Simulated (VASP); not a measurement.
# MgCd3 (Fm-3m) in VASP: notebook

One crystal, MgCd3, is run at these levels: BLYP+D3(BJ), PBEsol; tasks: relaxation of cell and atoms.

Everything below comes from runs of VASP 6.6.1. Logs are shortened: lines on timing, memory, paths and dates and some standing lists are left out, and cuts for length are marked.

### 1 Starting point

The structure is cubic, space group Fm-3m (No. 225). Conventional cell: a = 7.081 Å, b = 7.081 Å, c = 7.081 Å, α = 90.00°, β = 90.00°, γ = 90.00°. Mg (site symmetry m-3m) has 8 Cd at 3.07 Å as nearest neighbours. Cd (site symmetry m-3m) is surrounded by 8 Cd at 3.07 Å. Cd (site symmetry -43m) is surrounded by 4 Mg at 3.07 Å and 4 Cd at 3.07 Å.

The cell comes from a database or a generator and needn't be the stable form of this composition.

### 2 Relaxation of cell and atoms, BLYP+D3(BJ)

Contents of INCAR:

```
AGGAC    = 1.0          
AGGAX    = 1.0          
ALDAC    = 0.0          
ALDAX    = 1.0          
ALGO     = Normal         # electronic algorithm
EDIFF    = 1E-6           # SCF threshold, eV
EDIFFG   = -0.02          # ionic threshold
ENCUT    = 600            # plane-wave cutoff, eV
GGA      = B5             # functional
IBRION   = 2              # ionic algorithm
ISIF     = 3              # what is computed and relaxed
ISMEAR   = -1             # smearing method
IVDW     = 12             # dispersion correction
LASPH    = True           # aspherical terms in the spheres
LCHARG   = False          # write CHGCAR
LREAL    = False          # projectors in reciprocal space
LWAVE    = False          # write WAVECAR
NELM     = 60             # most SCF steps
NSW      = 80             # ionic steps
PREC     = Accurate       # precision mode
SIGMA    = 0.1            # smearing width, eV
VDW_A1   = 0.4298       
VDW_A2   = 4.2359       
VDW_S6   = 1.0          
VDW_S8   = 2.6996
```

Contents of KPOINTS:

```
k-points
0
Gamma
  5 5 5
```

Contents of POSCAR:

```
MgCd3
1.0
    0.0000000000      3.5403250000      3.5403250000
    3.5403250000      0.0000000000      3.5403250000
    3.5403250000      3.5403250000      0.0000000000
Mg Cd
1 3
Direct
    0.5000000000      0.5000000000      0.5000000000
    0.0000000000      0.0000000000      0.0000000000
    0.2500000000      0.2500000000      0.2500000000
    0.7500000000      0.7500000000      0.7500000000
```

Potentials or basis: VASP PAW PBE potentials, release 64 (Mg, Cd).

The run is started by

```console
$ cat potpaw_PBE.64/Mg/POTCAR potpaw_PBE.64/Cd/POTCAR > POTCAR
$ mpirun -np 1 vasp_std > vasp.out
```

OUTCAR:

```text
EDIFF = 1E-6
   EDIFFG = -0.02
   ENCUT = 600
   GGA = B5
   IBRION = 2
   ISIF = 3
   ISMEAR = -1
   IVDW = 12
   LASPH = True
   LREAL = False
   NELM = 60
   NSW = 80
   PREC = Accurate
 IVDW          = 12

 ion  position               nearest neighbor table
   1  0.500  0.500  0.500-   3 3.07   3 3.07   3 3.07   3 3.07   4 3.07   4 3.07   4 3.07   4 3.07
                             2 3.54   2 3.54   2 3.54   2 3.54   2 3.54   2 3.54
   2  0.000  0.000  0.000-   4 3.07   4 3.07   4 3.07   3 3.07   4 3.07   3 3.07   3 3.07   3 3.07
                             1 3.54   1 3.54   1 3.54   1 3.54   1 3.54   1 3.54
   3  0.250  0.250  0.250-   2 3.07   2 3.07   2 3.07   1 3.07   2 3.07   1 3.07   1 3.07   1 3.07
                             4 3.54   4 3.54   4 3.54   4 3.54   4 3.54   4 3.54
   4  0.750  0.750  0.750-   1 3.07   1 3.07   1 3.07   1 3.07   2 3.07   2 3.07   2 3.07   2 3.07
                             3 3.54   3 3.54   3 3.54   3 3.54   3 3.54   3 3.54

  LATTYP: Found a face centered cubic cell.
 ALAT       =     7.0806500000

  Lattice vectors:

 A1 = (   0.0000000000,   3.5403250000,   3.5403250000)
 A2 = (   3.5403250000,   0.0000000000,   3.5403250000)
 A3 = (   3.5403250000,   3.5403250000,   0.0000000000)

Analysis of symmetry for initial positions (statically):
=====================================================================
 Subroutine PRICEL returns:
 Original cell was already a primitive cell.

 Routine SETGRP: Setting up the symmetry group for a
 face centered cubic supercell.

 Subroutine GETGRP returns: Found 48 space group operations
 (whereof 48 operations were pure point group operations)
 out of a pool of 48 trial point group operations.

The static configuration has the point symmetry O_h .

Analysis of symmetry for dynamics (positions and initial velocities):
=====================================================================
 Subroutine PRICEL returns:
 Original cell was already a primitive cell.

 Routine SETGRP: Setting up the symmetry group for a
 face centered cubic supercell.

 Subroutine GETGRP returns: Found 48 space group operations
 (whereof 48 operations were pure point group operations)
 out of a pool of 48 trial point group operations.

The dynamic configuration has the point symmetry O_h .

 Subroutine INISYM returns: Found 48 space group operations
 (whereof 48 operations are pure point group operations),
 and found     1 'primitive' translations

----------------------------------------------------------------------------------------

                                     Primitive cell

  volume of cell :      88.7482

  direct lattice vectors                    reciprocal lattice vectors
     0.000000000  3.540325000  3.540325000    -0.141229972  0.141229972  0.141229972
     3.540325000  0.000000000  3.540325000     0.141229972 -0.141229972  0.141229972
     3.540325000  3.540325000  0.000000000     0.141229972  0.141229972 -0.141229972

  length of vectors
[... 63 lines left out ...]
   ISTART =      0    job   : 0-new  1-cont  2-samecut
   ICHARG =      2    charge: 1-file 2-atom 10-const
   ISPIN  =      1    spin polarized calculation?
   LNONCOLLINEAR =      F non collinear calculations
   LSORBIT =      F    spin-orbit coupling
   LASPH  =      T    aspherical Exc in radial PAW
   ENCUT  =  600.0 eV  44.10 Ry    6.64 a.u.  10.00 10.00 10.00*2*pi/ulx,y,z
   NELM   =     60;   NELMIN=  2; NELMDL= -5     # of ELM steps
   EDIFF  = 0.1E-05   stopping-criterion for ELM
   LREAL  =      F    real-space projection
   EDIFFG = -.2E-01   stopping-criterion for IOM
   NSW    =     80    number of steps for IOM
   IBRION =      2    ionic relax: 0-MD 1-quasi-New 2-CG
   NFREE  =      1    steps in history (QN), initial steepest desc. (CG)
   ISIF   =      3    stress and relaxation
   ISYM   =      2    0-nonsym 1-usesym 2-fastsym
   POTIM  = 0.5000    time-step for ionic-motion
   TEBEG  =    0.0;   TEEND  =   0.0 temperature during run
   PSTRESS=    0.0 pullay stress
   NELECT =      38.0000    total number of electrons
   NUPDOWN=      -1.0000    fix difference up-down
   EMIN   =  10.00;   EMAX   =-10.00  energy-range for DOS
   EFERMI =   0.00;   METHOD = LEGACY
   ISMEAR =    -1;   SIGMA  =   0.10  broadening in eV -4-tet -1-fermi 0-gaus
   EFERMI_NEDOS =   21; number of points for ismear=-14 and -15
   IALGO  =     38    algorithm
   IMIX   =      4    mixing-type and parameters
     AMIX     =   0.40;   BMIX     =  1.00
     AMIX_MAG =   1.60;   BMIX_MAG =  1.00
  volume/ion in A,a.u.               =      22.19       149.73
  Fermi-wavevector in a.u.,A,eV,Ry     =   1.233908  2.331749 20.715275  1.522530
  Thomas-Fermi vector in A             =   2.368620
   LORBIT       =      0    0 simple, 1 ext, 2 COOP (PROOUT), +10 PAW based schemes
   GGA     = B5    functional components
   LHFCALC =     F    Hartree Fock is set to
   AEXX    =    0.0000 exact exchange contribution
   IVDW    =    12    specifies the selected vdW correction
   LEPSILON=     F    determine dielectric tensor
   LRPA    =     F    only Hartree local field effects (RPA)
 conjugate gradient relaxation of ions
 non-spin polarized calculation
  energy-cutoff  :      600.00
  volume of cell :       88.75
 maximum number of plane-waves:      2977
   NGX = 19   NGY = 19   NGZ = 19

--------------------------------------- Ionic step        1  -------------------------------------------

 number of electron      38.0000002 magnetization

 Free energy of the ion-electron system (eV)
  ---------------------------------------------------
  ext. energy  EPLUGINS =         0.00000000
  ---------------------------------------------------
  free energy    TOTEN  =        -1.08328037 eV

  energy without entropy =       -1.01327983  energy(sigma->0) =       -1.04828010

 E-fermi :   3.1533     XC(G=0):  -9.7912

 val. band max:        3.1216678706   @ k =   0.4000   0.4000   0.0000
 cond. band min:       3.2121589532   @ k =   0.2000   0.2000   0.0000
 fundamental gap:      0.0904910826
 Fermi energy:         3.1532982607

 k-point     1 :       0.0000    0.0000    0.0000
  band No.  band energies     occupation
      1      -6.2032      2.00000
      2      -6.2032      2.00000
      3      -5.9728      2.00000
      4      -5.9728      2.00000
      5      -5.9728      2.00000
      6      -5.9224      2.00000
[... 332 lines left out ...]
--------------------------------------- Ionic step        3  -------------------------------------------

 number of electron      38.0000004 magnetization

 Free energy of the ion-electron system (eV)
  ---------------------------------------------------
  ext. energy  EPLUGINS =         0.00000000
  ---------------------------------------------------
  free energy    TOTEN  =        -0.90411273 eV

  energy without entropy =       -0.84769170  energy(sigma->0) =       -0.87590221

 E-fermi :   3.6816     XC(G=0): -10.0884

 val. band max:        3.5300617098   @ k =   0.4000   0.2000   0.0000
 cond. band min:       3.7150629833   @ k =   0.2000   0.2000   0.0000
 fundamental gap:      0.1850012735
 Fermi energy:         3.6815715330

 k-point     1 :       0.0000    0.0000    0.0000
  band No.  band energies     occupation
      1      -5.9794      2.00000
      2      -5.9794      2.00000
      3      -5.7030      2.00000
      4      -5.7030      2.00000
      5      -5.7030      2.00000
      6      -5.6613      2.00000
[... 284 lines left out ...]
  FREE ENERGIE OF THE ION-ELECTRON SYSTEM (eV)
  ---------------------------------------------------
  free  energy   TOTEN  =        -4.7358890442 eV

  energy  without entropy=       -4.6794680205  energy(sigma->0) =       -4.70767853

 reached required accuracy - stopping structural energy minimisation
```

Run time: 2.3 min. Hardware: 1 thread of Intel Xeon Platinum 8259CL at 2.50GHz (Skylake/Cascade Lake), shared host; peak memory 0.26 GiB.

Results:

| Item | Value |
| --- | --- |
| Free energy | -4.7359 eV |
| Relaxed volume | 20.83 Å³/atom |
| Relaxed cell | a = 4.903 Å, b = 4.903 Å, c = 4.903 Å, α = 60.00°, β = 60.00°, γ = 60.00° |
| Space group after relaxing (to 0.05 Å) | Fm-3m (No. 225) |
| Energy gained by relaxing | 12.5 meV/atom |
| Ionic steps | 3 |
| Pressure after relaxing | 0.0 GPa |
| Band gap on the k mesh | none (metal or under the smearing width) |
| Dispersion energy per atom | -0.958 eV |

Step by step:
| step | energy change (eV) | largest force (eV/Å) | pressure (GPa) | volume (Å³) |
| --- | --- | --- | --- | --- |
| 1 | 0.0000 | 0.0000 | -2.70 | 88.75 |
| 2 | -0.0489 | 0.0000 | -0.45 | 84.04 |
| 3 | -0.0498 | 0.0000 | -0.01 | 83.32 |

Final structure:
```
Mg Cd
1.0
     0.00000    3.46669    3.46669
     3.46669    0.00000    3.46669
     3.46669    3.46669    0.00000
Mg Cd
1 3
Direct
  0.50000 0.50000 0.50000
  0.00000 0.00000 0.00000
  0.25000 0.25000 0.25000
  0.75000 0.75000 0.75000
```

Levels at points of the mesh, in eV from the Fermi level:
```csv
k point,band 15,band 16,band 17,band 18,band 19,band 20,band 21,band 22,band 23
"(0.00, 0.00, 0.00)",-8.60,-8.60,1.17,1.67,1.67,1.67,2.04,2.67,2.67
```

Caveat: the PAW data sets were made with another functional, which shifts forces and pressure a little; pairwise dispersion overbinds metals, which lowers pressure and volume.

### 3 Relaxation of cell and atoms, PBEsol

Contents of INCAR:

```
SYSTEM = MgCd3
PREC = Accurate
ENCUT = 600
EDIFF = 1E-6
ISMEAR = -1
SIGMA = 0.1
LREAL = .FALSE.
LASPH = .TRUE.
NELM = 80
ALGO = Normal
ISIF = 3
LWAVE = .FALSE.
LCHARG = .FALSE.
GGA = PS
IBRION = 2
NSW = 80
EDIFFG = -0.02
```

Contents of KPOINTS:

```
Automatic mesh
0
G
  5 5 5
  0 0 0
```

POSCAR is that of step 2.

Potentials or basis: VASP PAW PBE potentials, release 64 (Mg, Cd).

The run is started by

```console
$ cat potpaw_PBE.64/Mg/POTCAR potpaw_PBE.64/Cd/POTCAR > POTCAR
$ mpirun -np 1 vasp_std > vasp.out
```

It took 41 s on 1 thread of Intel Xeon Platinum 8259CL at 2.50GHz (Skylake/Cascade Lake), shared host; peak memory 0.25 GiB.

It converged, with:

- Free energy: -5.4440 eV
- Relaxed volume: 20.90 Å³/atom
- Relaxed cell: a = 4.908 Å, b = 4.908 Å, c = 4.908 Å, α = 60.00°, β = 60.00°, γ = 60.00°
- Space group after relaxing (to 0.05 Å): Fm-3m (No. 225)
- Energy gained by relaxing: 13.2 meV/atom
- Ionic steps: 2
- Pressure after relaxing: -0.1 GPa
- Band gap on the k mesh: none (metal or under the smearing width)

Step by step:
```csv
step,energy change (eV),largest force (eV/Å),pressure (GPa),volume (Å³)
1,0.0000,0.0000,-2.96,88.75
2,-0.0529,0.0000,-0.11,83.59
```

Final structure:
```cif
data_structure
_symmetry_space_group_name_H-M 'P 1'
_symmetry_Int_Tables_number 1
_cell_length_a 4.9079
_cell_length_b 4.9079
_cell_length_c 4.9079
_cell_angle_alpha 60.000
_cell_angle_beta 60.000
_cell_angle_gamma 60.000
_cell_volume 83.59
loop_
_atom_site_label
_atom_site_type_symbol
_atom_site_fract_x
_atom_site_fract_y
_atom_site_fract_z
_atom_site_occupancy
Mg1 Mg 0.50000 0.50000 0.50000 1
Cd1 Cd 0.00000 0.00000 0.00000 1
Cd2 Cd 0.25000 0.25000 0.25000 1
Cd3 Cd 0.75000 0.75000 0.75000 1
```

Levels at points of the mesh, in eV from the Fermi level:
```tsv
k point	band 16	band 17	band 18	band 19	band 20	band 21	band 22	band 23
(0.00, 0.00, 0.00)	-8.46	1.33	1.55	1.55	1.55	2.18	2.50	2.50
```

Caveat: the PAW data sets were made with another functional, which shifts forces and pressure a little.
